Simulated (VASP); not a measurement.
# Gap, carriers and strain in RuSe2

The runs below take RuSe2 at its given cell and follow the band edges through several levels. The start is a cell from a database of measured crystal structures.

Main program and level: VASP 6.6.1; PBEsol, no spin polarisation; plane waves and PAW (Ru_pv, Se), in the first sound run; inputs show where later runs differ.

## Step 1: The starting structure

It takes space group Pa-3 (No. 205, cubic). Conventional cell: a = 5.934 Å, b = 5.934 Å, c = 5.934 Å, α = 90.00°, β = 90.00°, γ = 90.00°. Ru has 6 Se at 2.47 Å nearest. Nearest to Se lie 1 Se at 2.45 Å and 3 Ru at 2.47 Å. Farther neighbours and most contacts between anions are not listed.

## Step 2: Relaxation of the atoms

The cell is kept as given; the atoms are relaxed first, so that no residual force shifts the band edges.

INCAR

```
SYSTEM = RuSe2
PREC = Accurate
ENCUT = 400
EDIFF = 1E-06
NELM = 100
ISMEAR = 0
SIGMA = 0.02
LREAL = .FALSE.
ALGO = Normal
GGA = PS
NBANDS = 64
LORBIT = 11
LWAVE = .FALSE.
LCHARG = .FALSE.
KPAR = 8
IBRION = 2
NSW = 40
ISIF = 2
EDIFFG = -0.005
```

POSCAR

```
RuSe2
1.0
    5.9336000000      0.0000000000      0.0000000000
    0.0000000000      5.9336000000      0.0000000000
    0.0000000000      0.0000000000      5.9336000000
Ru Se
4 8
Direct
    0.0000000000      0.0000000000      0.0000000000
    0.5000000000      0.0000000000      0.5000000000
    0.5000000000      0.5000000000      0.0000000000
    0.0000000000      0.5000000000      0.5000000000
    0.3806500000      0.3806500000      0.3806500000
    0.1193500000      0.6193500000      0.8806500000
    0.8806500000      0.1193500000      0.6193500000
    0.6193500000      0.8806500000      0.1193500000
    0.6193500000      0.6193500000      0.6193500000
    0.8806500000      0.3806500000      0.1193500000
    0.1193500000      0.8806500000      0.3806500000
    0.3806500000      0.1193500000      0.8806500000
```

KPOINTS

```
Automatic mesh
0
Gamma
6 6 6
0 0 0
```

The projector-augmented-wave data sets are Ru_pv and Se (PBE family, release 64).

Started as:

```
> mpirun -np 8 vasp_std
```

The program printed:

```text
[banner, memory and clock lines left out]
running    8 mpi-ranks, on    1 nodes
 distrk:  each k-point on    1 cores,    8 groups
 distr:  one band on    1 cores,    1 groups

 POSCAR found type information on POSCAR RuSe
 POSCAR found :  2 types and      12 ions
|                                                                             |
|           W    W    AA    RRRRR   N    N  II  N    N   GGGG   !!!           |
|           W    W   A  A   R    R  NN   N  II  NN   N  G    G  !!!           |
|           W    W  A    A  R    R  N N  N  II  N N  N  G       !!!           |
|           W WW W  AAAAAA  RRRRR   N  N N  II  N  N N  G  GGG   !            |
|           WW  WW  A    A  R   R   N   NN  II  N   NN  G    G                |
|           W    W  A    A  R    R  N    N  II  N    N   GGGG   !!!           |
|                                                                             |
|     For optimal performance we recommend to set                             |
|       NCORE = 2 up to number-of-cores-per-socket                            |
|     NCORE specifies how many cores store one orbital (NPAR=cpu/NCORE).      |
|     This setting can greatly improve the performance of VASP for DFT.       |
|     The default, NCORE=1 might be grossly inefficient on modern             |
|     multi-core architectures or massively parallel machines. Do your        |
|     Unfortunately you need to use the default for GW and RPA                |
|     calculations (for HF NCORE is supported but not extensively tested      |
|     yet).                                                                   |
|                                                                             |

|                                                                             |
|               ----> ADVICE to this user running VASP <----                  |
|                                                                             |
|     You enforced a specific xc type in the INCAR file but a different       |
|     [... a line on the potential file left out ...]
|     I HOPE YOU KNOW WHAT YOU ARE DOING!                                     |
|                                                                             |

 LDA part: xc-table for (Slater+PW92), standard interpolation
 POSCAR, INCAR and KPOINTS ok, starting setup
 FFT: planning ... GRIDC
 FFT: planning ... GRID_SOFT
 FFT: planning ... GRID
 WAVECAR not read
 entering main loop
       N       E                     dE             d eps       ncg     rms          rms(c)
DAV:   1     0.807714162379E+03    0.80771E+03   -0.48136E+04  3568   0.126E+03
DAV:   2    -0.190701250777E+02   -0.82678E+03   -0.79890E+03  3496   0.354E+02
DAV:   3    -0.773121740257E+02   -0.58242E+02   -0.56576E+02  3712   0.832E+01
DAV:   4    -0.788983639936E+02   -0.15862E+01   -0.15784E+01  3392   0.134E+01
DAV:   5    -0.789255265996E+02   -0.27163E-01   -0.27154E-01  3984   0.175E+00    0.262E+01
DAV:   6    -0.778519553421E+02    0.10736E+01   -0.59448E+00  3232   0.135E+01    0.102E+01
DAV:   7    -0.775387223031E+02    0.31323E+00   -0.28073E+00  3232   0.943E+00    0.898E+00
DAV:   8    -0.772640236494E+02    0.27470E+00   -0.94010E-01  3160   0.553E+00    0.590E-01
DAV:   9    -0.772645889096E+02   -0.56526E-03   -0.46060E-02  3464   0.753E-01    0.356E-01
DAV:  10    -0.772638467857E+02    0.74212E-03   -0.64228E-03  3256   0.417E-01    0.101E-01
DAV:  11    -0.772638187224E+02    0.28063E-04   -0.48280E-04  3320   0.119E-01    0.353E-02
DAV:  12    -0.772638166919E+02    0.20306E-05   -0.56407E-05  3296   0.384E-02    0.113E-02
DAV:  13    -0.772638158163E+02    0.87552E-06   -0.81298E-06  3200   0.134E-02
   1 F= -.77263816E+02 E0= -.77263816E+02  d E =-.772638E+02
 curvature:   0.00 expect dE= 0.000E+00 dE for cont linesearch  0.000E+00
 trial: gam= 0.00000 g(F)=  0.370E-01 g(S)=  0.000E+00 ort = 0.000E+00 (trialstep = 0.100E+01)
 search vector abs. value=  0.370E-01
 bond charge predicted
       N       E                     dE             d eps       ncg     rms          rms(c)
DAV:   1    -0.772790566239E+02   -0.15240E-01   -0.14879E+00  3176   0.337E+00    0.555E-01
DAV:   2    -0.772870515944E+02   -0.79950E-02   -0.94852E-02  3360   0.874E-01    0.231E-01
DAV:   3    -0.772867614624E+02    0.29013E-03   -0.23664E-03  3352   0.254E-01    0.178E-01
DAV:   4    -0.772866895954E+02    0.71867E-04   -0.24072E-04  3376   0.792E-02    0.112E-01
DAV:   5    -0.772866724717E+02    0.17124E-04   -0.11775E-04  3368   0.369E-02    0.139E-02
DAV:   6    -0.772866713315E+02    0.11401E-05   -0.32889E-05  3104   0.242E-02    0.108E-02
DAV:   7    -0.772866705997E+02    0.73178E-06   -0.12479E-06  1648   0.553E-03
   2 F= -.77286671E+02 E0= -.77286671E+02  d E =-.228548E-01
 trial-energy change:   -0.022855  1 .order   -0.023069   -0.037005   -0.009134
 step:   1.3495(harm=  1.3277)  dis= 0.01164  next Energy=   -77.288257 (dE=-0.244E-01)
 bond charge predicted
       N       E                     dE             d eps       ncg     rms          rms(c)
DAV:   1    -0.772873917934E+02   -0.72046E-03   -0.18195E-01  3240   0.118E+00    0.193E-01
DAV:   2    -0.772883380458E+02   -0.94625E-03   -0.11261E-02  3360   0.304E-01    0.745E-02
DAV:   3    -0.772883012144E+02    0.36831E-04   -0.30594E-04  3336   0.920E-02    0.583E-02
DAV:   4    -0.772882915081E+02    0.97063E-05   -0.29688E-05  3344   0.276E-02    0.353E-02
DAV:   5    -0.772882891535E+02    0.23546E-05   -0.13806E-05  3160   0.126E-02    0.487E-03
DAV:   6    -0.772882890105E+02    0.14299E-06   -0.36966E-06  2504   0.835E-03
   3 F= -.77288289E+02 E0= -.77288289E+02  d E =-.244732E-01
 curvature:  -0.66 expect dE=-0.230E-06 dE for cont linesearch -0.230E-06
 trial: gam=-0.00305 g(F)=  0.347E-06 g(S)=  0.000E+00 ort = 0.113E-03 (trialstep = 0.107E+01)
 search vector abs. value=  0.103E-09
 reached required accuracy - stopping structural energy minimisation
```

Run time: 1.9 min. Hardware: 8 MPI ranks of Intel Xeon Platinum 8488C (Sapphire Rapids), shared host; peak memory 3 GiB.

The logs omit lines about the potential files and the build; timing stands in the text.

Parts of OUTCAR (step 2):

```text
ion  position               nearest neighbor table
   1  0.000  0.000  0.000-   6 2.47   7 2.47   8 2.47  10 2.47  11 2.47  12 2.47
   2  0.500  0.000  0.500-   5 2.47   7 2.47   8 2.47   9 2.47  11 2.47  12 2.47
   3  0.500  0.500  0.000-   5 2.47   6 2.47   8 2.47   9 2.47  10 2.47  12 2.47
   4  0.000  0.500  0.500-   5 2.47   6 2.47   7 2.47   9 2.47  10 2.47  11 2.47
   5  0.381  0.381  0.381-   9 2.45   3 2.47   4 2.47   2 2.47
   6  0.119  0.619  0.881-  10 2.45   3 2.47   4 2.47   1 2.47
   7  0.881  0.119  0.619-  11 2.45   2 2.47   4 2.47   1 2.47
   8  0.619  0.881  0.119-  12 2.45   2 2.47   3 2.47   1 2.47
   9  0.619  0.619  0.619-   5 2.45   3 2.47   4 2.47   2 2.47
  10  0.881  0.381  0.119-   6 2.45   3 2.47   4 2.47   1 2.47
  11  0.119  0.881  0.381-   7 2.45   2 2.47   4 2.47   1 2.47
  12  0.381  0.119  0.881-   8 2.45   2 2.47   3 2.47   1 2.47

  LATTYP: Found a simple cubic cell.
 ALAT       =     5.9336000000

 Subroutine GETGRP returns: Found 24 space group operations
 (whereof  6 operations were pure point group operations)

The static configuration has the point symmetry S_6 .
 The point group associated with its full space group is T_h .

 Found     24 irreducible k-points:

   k-points           NKPTS =     24   k-points in BZ     NKDIM =     24   number of bands    NBANDS=     64

   dimension x,y,z NGX =    40 NGY =   40 NGZ =   40
   dimension x,y,z NGXF=    80 NGYF=   80 NGZF=   80

   ENCUT  =  400.0 eV  29.40 Ry    5.42 a.u.   9.68  9.68  9.68*2*pi/ulx,y,z

   NELECT =     104.0000    total number of electrons

 k-points in reciprocal lattice and weights: Automatic mesh
   0.00000000  0.00000000  0.00000000       0.005
   0.16666667  0.00000000  0.00000000       0.028
   0.33333333  0.00000000  0.00000000       0.028
   0.50000000  0.00000000  0.00000000       0.014
   0.16666667  0.16666667  0.00000000       0.056
   0.33333333  0.16666667  0.00000000       0.056
  -0.16666667  0.33333333  0.00000000       0.056
   0.50000000  0.16666667  0.00000000       0.028
  -0.16666667  0.50000000  0.00000000       0.028
[...]
0.50000000  0.50000000  0.33333333       0.028
   0.50000000  0.50000000  0.50000000       0.005

 average (electrostatic) potential at core
       1 -71.4512       2 -71.4512       3 -71.4512       4 -71.4512       5 -51.3845
       6 -51.3845       7 -51.3845       8 -51.3845       9 -51.3845      10 -51.3845
      11 -51.3845      12 -51.3845

 E-fermi :   7.2647

 k-point     1 :       0.0000    0.0000    0.0000
  band No.  band energies     occupation
    ...
     48       6.4573      2.00000
     49       6.8031      2.00000
     50       6.8031      2.00000
     51       6.8031      2.00000
     52       6.8067      2.00000
     53       7.3458      0.00000
     54       9.0317      0.00000
     55       9.0317      0.00000
     56       9.0317      0.00000
     57       9.5704      0.00000
    ...

 k-point     2 :       0.1667    0.0000    0.0000
  band No.  band energies     occupation
    ...
     48       6.4878      2.00000
     49       6.7166      2.00000
     50       6.8063      2.00000
     51       6.8827      2.00000
     52       6.9192      2.00000
     53       7.6996      0.00000
     54       8.9096      0.00000
     55       9.0177      0.00000
     56       9.0898      0.00000
     57       9.3737      0.00000
    ...

 k-point     3 :       0.3333    0.0000    0.0000
  band No.  band energies     occupation
    ...
     48       6.6315      2.00000
     49       6.6982      2.00000
     50       6.9436      2.00000
     51       7.0246      2.00000
     52       7.1575      2.00000
     53       8.3780      0.00000
     54       8.7351      0.00000
     55       9.2047      0.00000
     56       9.2351      0.00000
     57       9.3837      0.00000
    ...

  Total       -1.7907254     -1.7907254     -1.7907254     -0.0000000      0.0000000      0.0000000
  in kB      -13.7336119    -13.7336119    -13.7336119     -0.0000000      0.0000000      0.0000000
  external PRESSURE =     -13.7336119 kB  Pullay stress =       0.0000000 kB

  energy-cutoff  :      400.00
  volume of cell :      208.91
      direct lattice vectors                 reciprocal lattice vectors
     5.933600000  0.000000000  0.000000000     0.168531751  0.000000000  0.000000000
     0.000000000  5.933600000  0.000000000     0.000000000  0.168531751  0.000000000
     0.000000000  0.000000000  5.933600000     0.000000000  0.000000000  0.168531751

 POSITION                                       TOTAL-FORCE (eV/Angst)
 -----------------------------------------------------------------------------------
      0.00000      0.00000      0.00000         0.000000      0.000000     -0.000000
      2.96680      0.00000      2.96680         0.000000      0.000000     -0.000000
      2.96680      2.96680      0.00000         0.000000      0.000000     -0.000000
      0.00000      2.96680      2.96680         0.000000      0.000000     -0.000000
      2.24699      2.24699      2.24699        -0.000548     -0.000548     -0.000548
      0.71981      3.68661      5.21379         0.000548      0.000548     -0.000548
      5.21379      0.71981      3.68661        -0.000548      0.000548      0.000548
      3.68661      5.21379      0.71981         0.000548     -0.000548      0.000548
      3.68661      3.68661      3.68661         0.000548      0.000548      0.000548
      5.21379      2.24699      0.71981        -0.000548     -0.000548      0.000548
      0.71981      5.21379      2.24699         0.000548     -0.000548     -0.000548
      2.24699      0.71981      5.21379        -0.000548      0.000548     -0.000548
 -----------------------------------------------------------------------------------
    total drift:                                0.000000      0.000000     -0.000000

  FREE ENERGIE OF THE ION-ELECTRON SYSTEM (eV)
  ---------------------------------------------------
  free  energy   TOTEN  =       -77.2882890105 eV

  energy  without entropy=      -77.2882890105  energy(sigma->0) =      -77.28828901

 reached required accuracy - stopping structural energy minimisation

 total charge
# of ion       s       p       d       tot
------------------------------------------
    1        0.315   6.278   6.139  12.732
    2        0.315   6.278   6.139  12.732
    3        0.315   6.278   6.139  12.732
    4        0.315   6.278   6.139  12.732
    5        1.462   2.263   0.104   3.829
    6        1.462   2.263   0.104   3.829
    7        1.462   2.263   0.104   3.829
    8        1.462   2.263   0.104   3.829
    9        1.462   2.263   0.104   3.829
   10        1.462   2.263   0.104   3.829
   11        1.462   2.263   0.104   3.829
   12        1.462   2.263   0.104   3.829
--------------------------------------------------
tot         12.956  43.216  25.391  81.563

[... 3 further parts left out ...]
```

CONTCAR:

```
RuSe2
   1.00000000000000
     5.9336000000000002    0.0000000000000000    0.0000000000000000
     0.0000000000000000    5.9336000000000002    0.0000000000000000
     0.0000000000000000    0.0000000000000000    5.9336000000000002
  Ru              Se
     4     8
Direct
     0.0000000000000000    0.0000000000000000    0.0000000000000000
     0.5000000000000000    0.0000000000000000    0.5000000000000000
     0.5000000000000000    0.5000000000000000    0.0000000000000000
     0.0000000000000000    0.5000000000000000    0.5000000000000000
     0.3786884965382886    0.3786884965382886    0.3786884965382886
     0.1213115034617113    0.6213115034617114    0.8786884965382886
     0.8786884965382886    0.1213115034617113    0.6213115034617114
     0.6213115034617114    0.8786884965382886    0.1213115034617113
     0.6213115034617114    0.6213115034617114    0.6213115034617114
     0.8786884965382886    0.3786884965382886    0.1213115034617113
     0.1213115034617113    0.8786884965382886    0.3786884965382886
     0.3786884965382886    0.1213115034617113    0.8786884965382886
```

This run has no spin polarisation, although Ru can carry a moment. The gap is read on the k-mesh alone, so it is an upper bound where the band edges lie off the mesh. LASPH is off, so gradient terms of the non-spherical density inside the spheres are left out; for open d or f shells this can shift gaps and moments. The PAW data sets were made with PBE, which is usual practice but a small mismatch for other functionals. The run keeps the 24 symmetry operations of its start, so it cannot find a distortion of lower symmetry.

Relaxation path:

```tsv
step	energy less that of the first step (eV)	largest force (eV/Å)
1	0.0000	0.3096
2	-0.0229	0.0764
3	-0.0245	0.0009
```

The atoms that moved most (Å):

```tsv
atom	dx	dy	dz	length
Se9	0.012	0.012	0.012	0.020
Se7	-0.012	0.012	0.012	0.020
Se6	0.012	0.012	-0.012	0.020
Se8	0.012	-0.012	0.012	0.020
Se12	-0.012	0.012	-0.012	0.020
Se11	0.012	-0.012	-0.012	0.020
Se10	-0.012	-0.012	0.012	0.020
Se5	-0.012	-0.012	-0.012	0.020
```

Final coordinates:

```xyz
12
Lattice="5.9336 0.0000 0.0000 0.0000 5.9336 0.0000 0.0000 0.0000 5.9336" Properties=species:S:1:pos:R:3 pbc="T T T"
Ru    0.0000    0.0000    0.0000
Ru    2.9668    0.0000    2.9668
Ru    2.9668    2.9668    0.0000
Ru    0.0000    2.9668    2.9668
Se    2.2470    2.2470    2.2470
Se    0.7198    3.6866    5.2138
Se    5.2138    0.7198    3.6866
Se    3.6866    5.2138    0.7198
Se    3.6866    3.6866    3.6866
Se    5.2138    2.2470    0.7198
Se    0.7198    5.2138    2.2470
Se    2.2470    0.7198    5.2138
```

Numbers from this step:

```
SCF cycles                     : 26
electrons                      : 104
bands                          : 64
irreducible k-points           : 24
symmetry operations            : 24
free energy (TOTEN)            : -77.2883 eV
Fermi energy                   : 7.265 eV
pressure                       : -1.373 GPa
metallic                       : no
valence top at k               : 0.3333, 0, 0
conduction bottom at k         : 0, 0, 0
least direct gap at k          : 0, 0, 0
gap on the k-mesh              : 0.1883 eV
least direct gap on the k-mesh : 0.5391 eV
```

The relaxation ends 2.0 meV an atom lower, with a largest force of 9.5e-4 eV/Å.

(Continued in part 2 of 7.)

[Lines on the potential files, build, host, timing and source positions are cut from VASP's logs without a mark.]

[Logs are printed without paths, hosts, clocks, repeated set-up lines and the standing remarks that a program may print on its own settings, such as how far it seeks lower states.]

[Hosts, paths, dates, database ids (printed as entryN), source tags and the programs' standing remarks are cut or masked in the printed files.]

[In band tables of VASP the shares of atoms and orbitals are scaled to a sum of 1 inside the atoms' spheres.]
